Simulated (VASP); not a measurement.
# MnI2 (P-3m1) in VASP: single point with r2SCAN

Aim: the single point of MnI2 with r2SCAN.

Program: VASP 6.6.1. These are calculated values, not measurements. Logs are shortened: lines on timing, memory, paths and dates and some standing lists are left out, and cuts for length are marked.

### Step 1. The cell of the first run

It takes space group P-3m1 (No. 164, trigonal). Conventional cell: a = 4.158 Å, b = 4.158 Å, c = 6.816 Å, α = 90.00°, β = 90.00°, γ = 120.00°. Mn (site symmetry -3m) has 6 I at 2.94 Å within 3.9 Å. Within 3.9 Å of I (site symmetry 3m) lie 3 Mn at 2.94 Å.

### Step 2. Single point, r2SCAN

File POSCAR:

```
MnI2
1.0
    4.1576830000      0.0000000000      0.0000000000
   -2.0788410000      3.6006630000      0.0000000000
    0.0000000000      0.0000000000      6.8162010000
Mn I
1 2
Direct
    0.0000000000      0.0000000000      0.0000000000
    0.3333300000      0.6666700000      0.2500000000
    0.6666700000      0.3333300000      0.7500000000
```

File INCAR.step1:

```
SYSTEM = MnI2
PREC = Accurate
ENCUT = 520
ISMEAR = -1
SIGMA = 0.1
LREAL = .False.
LASPH = .True.
NELM = 60
NBANDS = 20
GGA = PE
ALGO = Normal
EDIFF = 1E-4
LWAVE = .True.
LCHARG = .False.
```

File INCAR.step2:

```
SYSTEM = MnI2
PREC = Accurate
ENCUT = 520
EDIFF = 1E-7
ISMEAR = -1
SIGMA = 0.1
LREAL = .False.
LASPH = .True.
NELM = 60
ALGO = Normal
ISIF = 2
LWAVE = .False.
LCHARG = .False.
METAGGA = R2SCAN
LMIXTAU = .True.
NBANDS = 20
ISTART = 1
```

File KPOINTS:

```
regular mesh
0
Gamma
  9 9 5
  0 0 0
```

Potentials or basis: VASP PAW PBE potentials, release 64 (Mn_pv, I).

Command:

```bash
$ cat potpaw_PBE.64/Mn_pv/POTCAR potpaw_PBE.64/I/POTCAR > POTCAR
$ cp INCAR.step1 INCAR
$ mpirun -np 1 vasp_std > vasp.out
$ cp INCAR.step2 INCAR
$ mpirun -np 1 vasp_std > vasp.out
```

OUTCAR:

```text
SYSTEM = MnI2
   PREC = Accurate
   ENCUT = 520
   EDIFF = 1E-7
   ISMEAR = -1
   LREAL = .False.
   LASPH = .True.
   NELM = 60
   ISIF = 2
   METAGGA = R2SCAN
   ISTART = 1

 ion  position               nearest neighbor table
   1  0.000  0.000  0.000-   2 2.94   3 2.94   3 2.94   2 2.94   3 2.94   2 2.94
   2  0.333  0.667  0.250-   1 2.94   1 2.94   1 2.94
   3  0.667  0.333  0.750-   1 2.94   1 2.94   1 2.94

  LATTYP: Found a hexagonal cell.
 ALAT       =     4.1576830000
 C/A-ratio  =     1.6394229671

  Lattice vectors:

 A1 = (   4.1576830000,   0.0000000000,   0.0000000000)
 A2 = (  -2.0788410000,   3.6006630000,   0.0000000000)
 A3 = (   0.0000000000,   0.0000000000,   6.8162010000)

Analysis of symmetry for initial positions (statically):
=====================================================================
 Subroutine PRICEL returns:
 Original cell was already a primitive cell.

 Routine SETGRP: Setting up the symmetry group for a
 hexagonal supercell.

 Subroutine GETGRP returns: Found  4 space group operations
 (whereof  4 operations were pure point group operations)
 out of a pool of 24 trial point group operations.

The static configuration has the point symmetry C_2h.

Analysis of symmetry for dynamics (positions and initial velocities):
=====================================================================
 Subroutine PRICEL returns:
 Original cell was already a primitive cell.

 Routine SETGRP: Setting up the symmetry group for a
 hexagonal supercell.

 Subroutine GETGRP returns: Found  4 space group operations
 (whereof  4 operations were pure point group operations)
 out of a pool of 24 trial point group operations.

The dynamic configuration has the point symmetry C_2h.

 Subroutine INISYM returns: Found  4 space group operations
 (whereof  4 operations are pure point group operations),
 and found     1 'primitive' translations

----------------------------------------------------------------------------------------

                                     Primitive cell

  volume of cell :     102.0414

  direct lattice vectors                    reciprocal lattice vectors
     4.157683000  0.000000000  0.000000000     0.240518577  0.138863281  0.000000000
    -2.078841000  3.600663000  0.000000000     0.000000000  0.277726630  0.000000000
     0.000000000  0.000000000  6.816201000     0.000000000  0.000000000  0.146709289

  length of vectors
     4.157683000  4.157686128  6.816201000     0.277726839  0.277726630  0.146709289

  position of ions in fractional coordinates (direct lattice)
     0.000000000  0.000000000  0.000000000
     0.333330000  0.666670000  0.250000000
     0.666670000  0.333330000  0.750000000

  ion indices of the primitive-cell ions
   primitive index   ion index
                 1           1
                 2           2
                 3           3

----------------------------------------------------------------------------------------

 KPOINTS: regular mesh

Automatic generation of k-mesh.
 Grid dimensions read from file:
 generate k-points for:    9    9    5

 Generating k-lattice:

  Cartesian coordinates                     Fractional coordinates (reciprocal lattice)
     0.026724286  0.015429253  0.000000000     0.111111111  0.000000000  0.000000000
     0.000000000  0.030858514  0.000000000     0.000000000  0.111111111  0.000000000
     0.000000000  0.000000000  0.029341858     0.000000000  0.000000000  0.200000000

  Length of vectors
     0.030858538  0.030858514  0.029341858

  Shift w.r.t. Gamma in fractional coordinates (k-lattice)
     0.000000000  0.000000000  0.000000000

 Subroutine IBZKPT returns following result:
 ===========================================

 Found    115 irreducible k-points:

 Following reciprocal coordinates:
            Coordinates               Weight
  0.000000  0.000000  0.000000      1.000000
  0.111111  0.000000  0.000000      4.000000
 -0.111111  0.111111  0.000000      2.000000
  0.222222  0.000000  0.000000      4.000000
 -0.222222  0.222222  0.000000      2.000000
  0.333333  0.000000  0.000000      4.000000
[... 16 lines left out ...]
 -0.222222 -0.444444  0.000000      4.000000
  0.444444  0.333333  0.000000      4.000000
 [... further k-points ...]
   k-points           NKPTS =    115   k-points in BZ     NKDIM =    115   number of bands    NBANDS=     20
   number of dos      NEDOS =    301   number of ions     NIONS =      3
   total plane-waves  NPLWV =  55296
   dimension x,y,z NGX =    32 NGY =   32 NGZ =   54
   dimension x,y,z NGXF=    64 NGYF=   64 NGZF=  108
   ions per type =               1   2
   NGX,Y,Z   is equivalent  to a cutoff of  12.80, 12.80, 13.17 a.u.
   NGXF,Y,Z  is equivalent  to a cutoff of  25.59, 25.59, 26.34 a.u.
 SYSTEM =  MnI2
   PREC   = accura    normal or accurate (medium, high low for compatibility)
   ISTART =      1    job   : 0-new  1-cont  2-samecut
   ICHARG =      0    charge: 1-file 2-atom 10-const
   ISPIN  =      1    spin polarized calculation?
   LNONCOLLINEAR =      F non collinear calculations
   LSORBIT =      F    spin-orbit coupling
   LASPH  =      T    aspherical Exc in radial PAW
   ENCUT  =  520.0 eV  38.22 Ry    6.18 a.u.   7.73  7.73 12.67*2*pi/ulx,y,z
   NELM   =     60;   NELMIN=  2; NELMDL=  0     # of ELM steps
   EDIFF  = 0.1E-06   stopping-criterion for ELM
   LREAL  =      F    real-space projection
   EDIFFG = 0.1E-05   stopping-criterion for IOM
   NSW    =      0    number of steps for IOM
   IBRION =     -1    ionic relax: 0-MD 1-quasi-New 2-CG
   NFREE  =      0    steps in history (QN), initial steepest desc. (CG)
   ISIF   =      2    stress and relaxation
   ISYM   =      2    0-nonsym 1-usesym 2-fastsym
   POTIM  = 0.5000    time-step for ionic-motion
   TEBEG  =    0.0;   TEEND  =   0.0 temperature during run
   PSTRESS=    0.0 pullay stress
   NELECT =      27.0000    total number of electrons
   NUPDOWN=      -1.0000    fix difference up-down
   EMIN   =  10.00;   EMAX   =-10.00  energy-range for DOS
   EFERMI =   0.00;   METHOD = LEGACY
   ISMEAR =    -1;   SIGMA  =   0.10  broadening in eV -4-tet -1-fermi 0-gaus
   EFERMI_NEDOS =   21; number of points for ismear=-14 and -15
   IALGO  =     38    algorithm
   IMIX   =      4    mixing-type and parameters
     AMIX     =   0.40;   BMIX     =  1.00
     AMIX_MAG =   1.60;   BMIX_MAG =  1.00
  volume/ion in A,a.u.               =      34.01       229.54
  Fermi-wavevector in a.u.,A,eV,Ry     =   1.051003  1.986108 15.029098  1.104608
  Thomas-Fermi vector in A             =   2.186029
   LORBIT       =      0    0 simple, 1 ext, 2 COOP (PROOUT), +10 PAW based schemes
   METAGGA = R2SCAN    functional components
   LHFCALC =     F    Hartree Fock is set to
   AEXX    =    0.0000 exact exchange contribution
   IVDW    =     0    specifies the selected vdW correction
   LEPSILON=     F    determine dielectric tensor
   LRPA    =     F    only Hartree local field effects (RPA)
 non-spin polarized calculation
  energy-cutoff  :      520.00
  volume of cell :      102.04
 maximum number of plane-waves:      2778
   NGX = 15   NGY = 15   NGZ = 25

 number of electron      27.0000012 magnetization

 Free energy of the ion-electron system (eV)
  ---------------------------------------------------
  ext. energy  EPLUGINS =         0.00000000
  ---------------------------------------------------
  free energy    TOTEN  =       -62.66166279 eV

  energy without entropy =      -62.42872857  energy(sigma->0) =      -62.54519568

 E-fermi :   3.5738     XC(G=0):  -9.0492

 val. band max:        3.5597006862   @ k =  -0.2222  -0.1111   0.4000
 cond. band min:       3.5786409957   @ k =   0.0000   0.2222   0.4000
 fundamental gap:      0.0189403095
 Fermi energy:         3.5738250958

 k-point     1 :       0.0000    0.0000    0.0000
  band No.  band energies     occupation
      1     -45.5619      2.00000
      2     -45.5344      2.00000
      3     -45.5344      2.00000
      4     -10.1337      2.00000
      5      -9.4287      2.00000
      6      -1.2431      2.00000
[... 12 lines left out ...]
     19      10.4266      0.00000
     20      10.4267      0.00000

 k-point     2 :       0.1111    0.0000    0.0000
  band No.  band energies     occupation
      1     -45.5619      2.00000
      2     -45.5346      2.00000
      3     -45.5344      2.00000
      4     -10.0689      2.00000
      5      -9.3996      2.00000
      6      -1.1366      2.00000
[... 12 lines left out ...]
     19       9.9250      0.00000
     20      10.6457      0.00000

 k-point     3 :      -0.1111    0.1111    0.0000
  band No.  band energies     occupation
      1     -45.5619      2.00000
      2     -45.5345      2.00000
      3     -45.5345      2.00000
      4     -10.0689      2.00000
      5      -9.3996      2.00000
      6      -1.1366      2.00000
[... 12 lines left out ...]
     19       9.9251      0.00000
     20      10.6457      0.00000

 k-point     4 :       0.2222    0.0000    0.0000
  band No.  band energies     occupation
      1     -45.5618      2.00000
      2     -45.5350      2.00000
      3     -45.5345      2.00000
      4      -9.8923      2.00000
      5      -9.3285      2.00000
      6      -0.8422      2.00000
[... 12 lines left out ...]
     19       9.9556      0.00000
     20      10.8552      0.00000

 k-point     5 :      -0.2222    0.2222    0.0000
  band No.  band energies     occupation
      1     -45.5618      2.00000
      2     -45.5349      2.00000
      3     -45.5346      2.00000
      4      -9.8923      2.00000
      5      -9.3285      2.00000
      6      -0.8422      2.00000
[... 12 lines left out ...]
     19       9.9555      0.00000
     20      10.8552      0.00000

 k-point     6 :       0.3333    0.0000    0.0000
  band No.  band energies     occupation
      1     -45.5617      2.00000
      2     -45.5354      2.00000
      3     -45.5346      2.00000
      4      -9.6581      2.00000
      5      -9.2614      2.00000
      6      -0.6588      2.00000
[... 12 lines left out ...]
     19       9.6262      0.00000
     20      10.5979      0.00000

 k-point     7 :      -0.3333    0.3333    0.0000
  band No.  band energies     occupation
      1     -45.5617      2.00000
      2     -45.5353      2.00000
      3     -45.5347      2.00000
      4      -9.6581      2.00000
      5      -9.2614      2.00000
      6      -0.6588      2.00000
[... 12 lines left out ...]
     19       9.6262      0.00000
     20      10.5979      0.00000
[... 277 lines left out ...]
 k-point    20 :       0.2222    0.2222    0.0000
  band No.  band energies     occupation
      1     -45.5617      2.00000
      2     -45.5354      2.00000
      3     -45.5348      2.00000
      4      -9.5452      2.00000
      5      -9.2354      2.00000
      6      -0.6113      2.00000
[... 12 lines left out ...]
     19      10.2974      0.00000
     20      10.3755      0.00000

 k-point    21 :      -0.2222    0.4444    0.0000
  band No.  band energies     occupation
      1     -45.5617      2.00000
      2     -45.5354      2.00000
      3     -45.5349      2.00000
      4      -9.5452      2.00000
      5      -9.2354      2.00000
      6      -0.6113      2.00000
[... 12 lines left out ...]
     19      10.2974      0.00000
     20      10.3755      0.00000

 k-point    22 :       0.3333    0.2222    0.0000
  band No.  band energies     occupation
      1     -45.5617      2.00000
      2     -45.5355      2.00000
      3     -45.5350      2.00000
      4      -9.3783      2.00000
      5      -9.2375      2.00000
      6      -0.8591      2.00000
[... 12 lines left out ...]
     19      10.2946      0.00000
     20      10.6576      0.00000

 k-point    23 :      -0.2222   -0.4444    0.0000
  band No.  band energies     occupation
      1     -45.5617      2.00000
      2     -45.5355      2.00000
      3     -45.5350      2.00000
      4      -9.3783      2.00000
      5      -9.2375      2.00000
      6      -0.8591      2.00000
[... 12 lines left out ...]
     19      10.2946      0.00000
     20      10.6575      0.00000

 k-point    24 :       0.4444    0.3333    0.0000
  band No.  band energies     occupation
      1     -45.5617      2.00000
      2     -45.5355      2.00000
      3     -45.5350      2.00000
      4      -9.3783      2.00000
      5      -9.2375      2.00000
      6      -0.8592      2.00000
[... 12 lines left out ...]
     19      10.2946      0.00000
     20      10.6575      0.00000

 [... further k-points ...]
[... 5 lines left out ...]
  --------------------------------------------------------------------------------------
  -------------------------------------------------------------------------------------
  Total       -4.4930495     -4.4928870     -4.7616134      0.0001485     -0.0000472      0.0000812
  in kB      -70.5465121    -70.5439606    -74.7633024      0.0023322     -0.0007414      0.0012749
  external PRESSURE =     -71.9512584 kB  Pullay stress =       0.0000000 kB

 VOLUME and BASIS-vectors are now :
 -----------------------------------------------------------------------------
  energy-cutoff  :      520.00
  volume of cell :      102.04
      direct lattice vectors                 reciprocal lattice vectors
     4.157683000  0.000000000  0.000000000     0.240518577  0.138863281  0.000000000
    -2.078841000  3.600663000  0.000000000     0.000000000  0.277726630  0.000000000
     0.000000000  0.000000000  6.816201000     0.000000000  0.000000000  0.146709289

 POSITION                                       TOTAL-FORCE (eV/Angst)
 -----------------------------------------------------------------------------------
      0.00000      0.00000      0.00000         0.000000      0.000000      0.000000
     -0.00002      2.40045      1.70405         0.000030     -0.000018     -1.540167
      2.07886      1.20021      5.11215        -0.000030      0.000018      1.540167
 -----------------------------------------------------------------------------------
    total drift:                               -0.000000      0.000000      0.000000

  FREE ENERGIE OF THE ION-ELECTRON SYSTEM (eV)
  ---------------------------------------------------
  free  energy   TOTEN  =       -62.6616627944 eV

  energy  without entropy=      -62.4287285721  energy(sigma->0) =      -62.54519568
```

Wall time 16 min (1 thread of Intel Xeon 8259CL, shared host); peak memory 0.41 GiB.

Results:

| Item | Value |
| --- | --- |
| Free energy | -62.6617 eV |
| Pressure | -7.2 GPa |
| Largest force | 1.540 eV/Å |
| Band gap on the k mesh | zero (an odd number of electrons rules out a gap without spin polarisation) |

Forces on the atoms (eV/Å):
```
Mn   0.000  0.000  0.000
I    0.000  0.000 -1.540
I    0.000  0.000  1.540
```

Caveat: the cell stands under tension; the PAW data sets were made with another functional, which shifts forces and pressure a little; spin-orbit coupling is left out, which moves the levels of the heavy elements; an odd number of electrons without spin polarisation forces a metal; a magnetic or distorted state may lie lower; the run has no spin polarisation; semilocal functionals often make such compounds metallic where correlation or magnetic order opens a gap, which also shifts bond lengths. Spin polarisation is off, so any magnetic state and its effect on volume and gap are missing.
